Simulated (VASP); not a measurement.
Write the native input for VASP 6.6.1 that does the following.

| Property | Result |
| --- | --- |
| Task | single point |
| Functional | r2SCAN |
| Potentials or basis | VASP PAW PBE potentials, release 64 (Co, Al, C) |
| Cutoff | 900 eV |
| k mesh | 13 × 13 × 13 |
| Occupations | gaussian, width 0.05 eV |
| Spin | collinear spin, ferromagnetic start |
| Starting moments | [2.0, 2.0, 2.0, 0.0, 0.0] μB |
| Further INCAR settings | ADDGRID = False; ALGO = Normal; EDIFF = 1e-08 |

The structure of AlCo3C lies in POSCAR:

```
AlCo3C
1.0
    3.7229110000      0.0000000000      0.0000000000
    0.0000000000      3.7229110000      0.0000000000
    0.0000000000      0.0000000000      3.7229110000
Co Al C
3 1 1
Direct
    0.5000000000      0.5000000000      0.0000000000
    0.5000000000      0.0000000000      0.5000000000
    0.0000000000      0.5000000000      0.5000000000
    0.0000000000      0.0000000000      0.0000000000
    0.5000000000      0.5000000000      0.5000000000
```

The cell comes from a database or a generator and needn't be the stable form of this composition.

These files were run (other wordings do the same):

INCAR

```
PREC = Accurate
ENCUT = 900
EDIFF = 1E-8
ISMEAR = 0
SIGMA = 0.05
LREAL = F
LASPH = T
NELM = 100
ALGO = Normal
ISIF = 2
LWAVE = F
LCHARG = F
ISPIN = 2
MAGMOM = 2 2 2 0 0
LORBIT = 11
LMAXMIX = 4
METAGGA = R2SCAN
LMIXTAU = T
ADDGRID = F
```

KPOINTS

```
Automatic mesh
0
Gamma
  13 13 13
```

Potentials or basis: VASP PAW PBE potentials, release 64 (Co, Al, C).

Command:

```bash
$ cat potpaw_PBE.64/Co/POTCAR potpaw_PBE.64/Al/POTCAR potpaw_PBE.64/C/POTCAR > POTCAR
$ mpirun -np 1 vasp_std > vasp.out
```

It gave:

- Pressure: -0.3 GPa
- Band gap on the k mesh: none (metal or under the smearing width)
- Net moment: 2.90 μB per cell
- Site moments: Co +1.04; Al -0.01; C +0.00 μB
- Valence electrons inside the program's atomic spheres: Co 8.60; Al 0.75; C 2.50

Caveat: the PAW data sets were made with another functional, which shifts forces and pressure a little.

Wall time 11 min on 1 thread of Intel(R) Xeon(R) 6975P-C (Granite Rapids), with other jobs on the host, peak memory 0.53 GiB.
